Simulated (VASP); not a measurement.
# V3Si (Pm-3n) in VASP: single point with r2SCAN

Aim: the single point of V3Si with r2SCAN.

Everything below comes from runs of VASP 6.6.1. Logs are shortened: lines on timing, memory, paths and dates and some standing lists are left out, and cuts for length are marked.

## (1) The cell of the first run

It takes space group Pm-3n (No. 223, cubic). Conventional cell: a = 4.732 Å, b = 4.732 Å, c = 4.732 Å, α = 90.00°, β = 90.00°, γ = 90.00°. Within 3.1 Å of V (site symmetry -4m2) lie 10 V at 2.37 to 2.90 Å and 4 Si at 2.65 Å. Si (site symmetry m-3) has 12 V at 2.65 Å within 3.5 Å.

## (2) Single point, r2SCAN

POSCAR

```
V3Si
1.0
    4.7320000000      0.0000000000      0.0000000000
    0.0000000000      4.7320000000      0.0000000000
    0.0000000000      0.0000000000      4.7320000000
V Si
6 2
Direct
    0.0000000000      0.5000000000      0.2500000000
    0.0000000000      0.5000000000      0.7500000000
    0.5000000000      0.2500000000      0.0000000000
    0.7500000000      0.0000000000      0.5000000000
    0.5000000000      0.7500000000      0.0000000000
    0.2500000000      0.0000000000      0.5000000000
    0.5000000000      0.5000000000      0.5000000000
    0.0000000000      0.0000000000      0.0000000000
```

INCAR.step1

```
  PREC = Accurate
  ENCUT = 550
  ISMEAR = -1
  SIGMA = 0.05
  LREAL = False
  LASPH = True
  NELM = 120
  NBANDS = 53
  GGA = PE
  ALGO = Normal
  EDIFF = 1E-5
  LWAVE = True
  LCHARG = False
  GGA_COMPAT = False
```

INCAR.step2

```
  PREC = Accurate
  ENCUT = 550
  EDIFF = 1E-6
  ISMEAR = -1
  SIGMA = 0.05
  LREAL = False
  LASPH = True
  NELM = 120
  ALGO = Normal
  ISIF = 2
  LWAVE = False
  LCHARG = False
  METAGGA = R2SCAN
  LMIXTAU = True
  NBANDS = 53
  ISTART = 1
  GGA_COMPAT = False
```

KPOINTS

```
Automatic mesh
0
Gamma
  5 5 5
```

Potentials or basis: VASP PAW PBE potentials, release 64 (V_sv, Si).

The run is started by

```
cat potpaw_PBE.64/V_sv/POTCAR potpaw_PBE.64/Si/POTCAR > POTCAR
cp INCAR.step1 INCAR
mpirun -np 1 vasp_std > vasp.out
cp INCAR.step2 INCAR
mpirun -np 1 vasp_std > vasp.out
```

OUTCAR:

```text
PREC = Accurate
   ENCUT = 550
   EDIFF = 1E-6
   ISMEAR = -1
   LREAL = False
   LASPH = True
   NELM = 120
   ISIF = 2
   METAGGA = R2SCAN
   ISTART = 1

 ion  position               nearest neighbor table
   1  0.000  0.500  0.250-   2 2.37   2 2.37   8 2.65   7 2.65   8 2.65   7 2.65   4 2.90   5 2.90
                             4 2.90   6 2.90   6 2.90   3 2.90   5 2.90   3 2.90
   2  0.000  0.500  0.750-   1 2.37   1 2.37   8 2.65   7 2.65   8 2.65   7 2.65   4 2.90   5 2.90
                             4 2.90   6 2.90   6 2.90   3 2.90   5 2.90   3 2.90
   3  0.500  0.250  0.000-   5 2.37   5 2.37   8 2.65   7 2.65   7 2.65   8 2.65   4 2.90   4 2.90
                             6 2.90   1 2.90   6 2.90   1 2.90   2 2.90   2 2.90
   4  0.750  0.000  0.500-   6 2.37   6 2.37   8 2.65   8 2.65   7 2.65   7 2.65   3 2.90   3 2.90
                             5 2.90   5 2.90   1 2.90   2 2.90   1 2.90   2 2.90
   5  0.500  0.750  0.000-   3 2.37   3 2.37   8 2.65   7 2.65   7 2.65   8 2.65   1 2.90   4 2.90
                             6 2.90   4 2.90   6 2.90   1 2.90   2 2.90   2 2.90
   6  0.250  0.000  0.500-   4 2.37   4 2.37   8 2.65   8 2.65   7 2.65   7 2.65   3 2.90   3 2.90
                             5 2.90   1 2.90   1 2.90   2 2.90   5 2.90   2 2.90
   7  0.500  0.500  0.500-   1 2.65   2 2.65   3 2.65   4 2.65   5 2.65   6 2.65   3 2.65   5 2.65
                             4 2.65   6 2.65   1 2.65   2 2.65
   8  0.000  0.000  0.000-   1 2.65   2 2.65   3 2.65   4 2.65   5 2.65   6 2.65   4 2.65   6 2.65
                             1 2.65   2 2.65   3 2.65   5 2.65

  LATTYP: Found a simple cubic cell.
 ALAT       =     4.7320000000

  Lattice vectors:

 A1 = (   4.7320000000,   0.0000000000,   0.0000000000)
 A2 = (   0.0000000000,   4.7320000000,   0.0000000000)
 A3 = (   0.0000000000,   0.0000000000,   4.7320000000)

Analysis of symmetry for initial positions (statically):
=====================================================================
 Subroutine PRICEL returns:
 Original cell was already a primitive cell.

 Routine SETGRP: Setting up the symmetry group for a
 simple cubic supercell.

 Subroutine GETGRP returns: Found 48 space group operations
 (whereof 24 operations were pure point group operations)
 out of a pool of 48 trial point group operations.

The static configuration has the point symmetry T_h .
 The point group associated with its full space group is O_h .

Analysis of symmetry for dynamics (positions and initial velocities):
=====================================================================
 Subroutine PRICEL returns:
 Original cell was already a primitive cell.

 Routine SETGRP: Setting up the symmetry group for a
 simple cubic supercell.

 Subroutine GETGRP returns: Found 48 space group operations
 (whereof 24 operations were pure point group operations)
 out of a pool of 48 trial point group operations.

The dynamic configuration has the point symmetry T_h .
 The point group associated with its full space group is O_h .

 Subroutine INISYM returns: Found 48 space group operations
 (whereof 24 operations are pure point group operations),
 and found     1 'primitive' translations

----------------------------------------------------------------------------------------

                                     Primitive cell

  volume of cell :     105.9581

  direct lattice vectors                    reciprocal lattice vectors
     4.732000000  0.000000000  0.000000000     0.211327134  0.000000000  0.000000000
     0.000000000  4.732000000  0.000000000     0.000000000  0.211327134  0.000000000
     0.000000000  0.000000000  4.732000000     0.000000000  0.000000000  0.211327134

  length of vectors
     4.732000000  4.732000000  4.732000000     0.211327134  0.211327134  0.211327134

  position of ions in fractional coordinates (direct lattice)
     0.000000000  0.500000000  0.250000000
     0.000000000  0.500000000  0.750000000
     0.500000000  0.250000000  0.000000000
     0.750000000  0.000000000  0.500000000
     0.500000000  0.750000000  0.000000000
     0.250000000  0.000000000  0.500000000
     0.500000000  0.500000000  0.500000000
     0.000000000  0.000000000  0.000000000

  ion indices of the primitive-cell ions
   primitive index   ion index
                 1           1
                 2           2
                 3           3
                 4           4
                 5           5
                 6           6
                 7           7
                 8           8

----------------------------------------------------------------------------------------

 KPOINTS: Automatic mesh

Automatic generation of k-mesh.
 Grid dimensions read from file:
 generate k-points for:    5    5    5

 Generating k-lattice:

  Cartesian coordinates                     Fractional coordinates (reciprocal lattice)
     0.042265427  0.000000000  0.000000000     0.200000000  0.000000000  0.000000000
     0.000000000  0.042265427  0.000000000     0.000000000  0.200000000  0.000000000
     0.000000000  0.000000000  0.042265427     0.000000000  0.000000000  0.200000000

  Length of vectors
     0.042265427  0.042265427  0.042265427

  Shift w.r.t. Gamma in fractional coordinates (k-lattice)
     0.000000000  0.000000000  0.000000000

 Subroutine IBZKPT returns following result:
 ===========================================

 Found     10 irreducible k-points:

 Following reciprocal coordinates:
            Coordinates               Weight
  0.000000  0.000000  0.000000      1.000000
  0.200000  0.000000  0.000000      6.000000
  0.400000  0.000000  0.000000      6.000000
  0.200000  0.200000  0.000000     12.000000
  0.400000  0.200000  0.000000     24.000000
  0.400000  0.400000  0.000000     12.000000
  0.200000  0.200000  0.200000      8.000000
  0.400000  0.200000  0.200000     24.000000
  0.400000  0.400000  0.200000     24.000000
  0.400000  0.400000  0.400000      8.000000
   k-points           NKPTS =     10   k-points in BZ     NKDIM =     10   number of bands    NBANDS=     53
   number of dos      NEDOS =    301   number of ions     NIONS =      8
   total plane-waves  NPLWV =  46656
   dimension x,y,z NGX =    36 NGY =   36 NGZ =   36
   dimension x,y,z NGXF=    72 NGYF=   72 NGZF=   72
   ions per type =               6   2
   NGX,Y,Z   is equivalent  to a cutoff of  12.65, 12.65, 12.65 a.u.
   NGXF,Y,Z  is equivalent  to a cutoff of  25.30, 25.30, 25.30 a.u.
 SYSTEM =  unknown system
   PREC   = accura    normal or accurate (medium, high low for compatibility)
   ISTART =      1    job   : 0-new  1-cont  2-samecut
   ICHARG =      0    charge: 1-file 2-atom 10-const
   ISPIN  =      1    spin polarized calculation?
   LNONCOLLINEAR =      F non collinear calculations
   LSORBIT =      F    spin-orbit coupling
   LASPH  =      T    aspherical Exc in radial PAW
   ENCUT  =  550.0 eV  40.42 Ry    6.36 a.u.   9.05  9.05  9.05*2*pi/ulx,y,z
   NELM   =    120;   NELMIN=  2; NELMDL=  0     # of ELM steps
   EDIFF  = 0.1E-05   stopping-criterion for ELM
   LREAL  =      F    real-space projection
   EDIFFG = 0.1E-04   stopping-criterion for IOM
   NSW    =      0    number of steps for IOM
   IBRION =     -1    ionic relax: 0-MD 1-quasi-New 2-CG
   NFREE  =      0    steps in history (QN), initial steepest desc. (CG)
   ISIF   =      2    stress and relaxation
   ISYM   =      2    0-nonsym 1-usesym 2-fastsym
   POTIM  = 0.5000    time-step for ionic-motion
   TEBEG  =    0.0;   TEEND  =   0.0 temperature during run
   PSTRESS=    0.0 pullay stress
   NELECT =      86.0000    total number of electrons
   NUPDOWN=      -1.0000    fix difference up-down
   EMIN   =  10.00;   EMAX   =-10.00  energy-range for DOS
   EFERMI =   0.00;   METHOD = LEGACY
   ISMEAR =    -1;   SIGMA  =   0.05  broadening in eV -4-tet -1-fermi 0-gaus
   EFERMI_NEDOS =   21; number of points for ismear=-14 and -15
   IALGO  =     38    algorithm
   IMIX   =      4    mixing-type and parameters
     AMIX     =   0.40;   BMIX     =  1.00
     AMIX_MAG =   1.60;   BMIX_MAG =  1.00
  volume/ion in A,a.u.               =      13.24        89.38
  Fermi-wavevector in a.u.,A,eV,Ry     =   1.527084  2.885770 31.728587  2.331985
  Thomas-Fermi vector in A             =   2.635029
   LORBIT       =      0    0 simple, 1 ext, 2 COOP (PROOUT), +10 PAW based schemes
   METAGGA = R2SCAN    functional components
   LHFCALC =     F    Hartree Fock is set to
   AEXX    =    0.0000 exact exchange contribution
   IVDW    =     0    specifies the selected vdW correction
   LEPSILON=     F    determine dielectric tensor
   LRPA    =     F    only Hartree local field effects (RPA)
 non-spin polarized calculation
  energy-cutoff  :      550.00
  volume of cell :      105.96
 maximum number of plane-waves:      3116
   NGX = 19   NGY = 19   NGZ = 19

 number of electron      86.0000096 magnetization

 Free energy of the ion-electron system (eV)
  ---------------------------------------------------
  ext. energy  EPLUGINS =         0.00000000
  ---------------------------------------------------
  free energy    TOTEN  =      -106.31988274 eV

  energy without entropy =     -106.21297257  energy(sigma->0) =     -106.26642765

 E-fermi :  10.0572     XC(G=0): -13.6796

 val. band max:       10.0505544089   @ k =   0.4000   0.4000   0.2000
 cond. band min:      10.0617051080   @ k =   0.2000   0.0000   0.0000
 fundamental gap:      0.0111506991
 Fermi energy:        10.0571560997

 k-point     1 :       0.0000    0.0000    0.0000
  band No.  band energies     occupation
      1     -56.3749      2.00000
      2     -56.3000      2.00000
      3     -56.3000      2.00000
      4     -56.0901      2.00000
      5     -56.0901      2.00000
      6     -56.0901      2.00000
[... 45 lines left out ...]
     52      13.0690      0.00000
     53      13.0700      0.00000
[... 502 lines left out ...]
     52      12.2092      0.00000
     53      12.4352      0.00000

------------------------ aborting loop because EDIFF is reached ----------------------------------------

  FORCE on cell =-STRESS in cart. coord.  units (eV):
  Direction    XX          YY          ZZ          XY          YZ          ZX
  --------------------------------------------------------------------------------------
  -------------------------------------------------------------------------------------
  Total       -3.9620044     -3.9620044     -3.9620044     -0.0000000     -0.0000000      0.0000000
  in kB      -59.9088974    -59.9088974    -59.9088974     -0.0000000     -0.0000000      0.0000000
  external PRESSURE =     -59.9088974 kB  Pullay stress =       0.0000000 kB

 VOLUME and BASIS-vectors are now :
 -----------------------------------------------------------------------------
  energy-cutoff  :      550.00
  volume of cell :      105.96
      direct lattice vectors                 reciprocal lattice vectors
     4.732000000  0.000000000  0.000000000     0.211327134  0.000000000  0.000000000
     0.000000000  4.732000000  0.000000000     0.000000000  0.211327134  0.000000000
     0.000000000  0.000000000  4.732000000     0.000000000  0.000000000  0.211327134

 POSITION                                       TOTAL-FORCE (eV/Angst)
 -----------------------------------------------------------------------------------
      0.00000      2.36600      1.18300        -0.000000      0.000000     -0.000000
      0.00000      2.36600      3.54900        -0.000000      0.000000      0.000000
      2.36600      1.18300      0.00000         0.000000      0.000000     -0.000000
      3.54900      0.00000      2.36600        -0.000000     -0.000000      0.000000
      2.36600      3.54900      0.00000        -0.000000      0.000000      0.000000
      1.18300      0.00000      2.36600         0.000000     -0.000000      0.000000
      2.36600      2.36600      2.36600        -0.000000      0.000000     -0.000000
      0.00000      0.00000      0.00000        -0.000000      0.000000     -0.000000
 -----------------------------------------------------------------------------------
    total drift:                                0.000000      0.000000     -0.000000

  FREE ENERGIE OF THE ION-ELECTRON SYSTEM (eV)
  ---------------------------------------------------
  free  energy   TOTEN  =      -106.3198827362 eV

  energy  without entropy=     -106.2129725663  energy(sigma->0) =     -106.26642765
```

It took 3.7 min on 1 thread of AMD EPYC 7R13 (Zen 3), shared host; peak memory 0.2 GiB.

What came out:

```yaml
Free_energy: -106.3199 eV
Pressure: -6.0 GPa
Band_gap_on_the_k_mesh: zero (band 43 reaches 10.15 eV, above the bottom of band 44 at 9.87 eV)
```

Levels at points of the mesh, in eV from the Fermi level:
| k point | band 39 | band 40 | band 41 | band 42 | band 43 | band 44 | band 45 | band 46 | band 47 | band 48 |
| --- | --- | --- | --- | --- | --- | --- | --- | --- | --- | --- |
| (0.00, 0.00, 0.00) | -0.94 | -0.65 | -0.65 | -0.65 | -0.02 | -0.02 | 2.15 | 2.15 | 2.15 | 2.71 |

Caveat: the PAW data sets were made with another functional, which shifts forces and pressure a little.
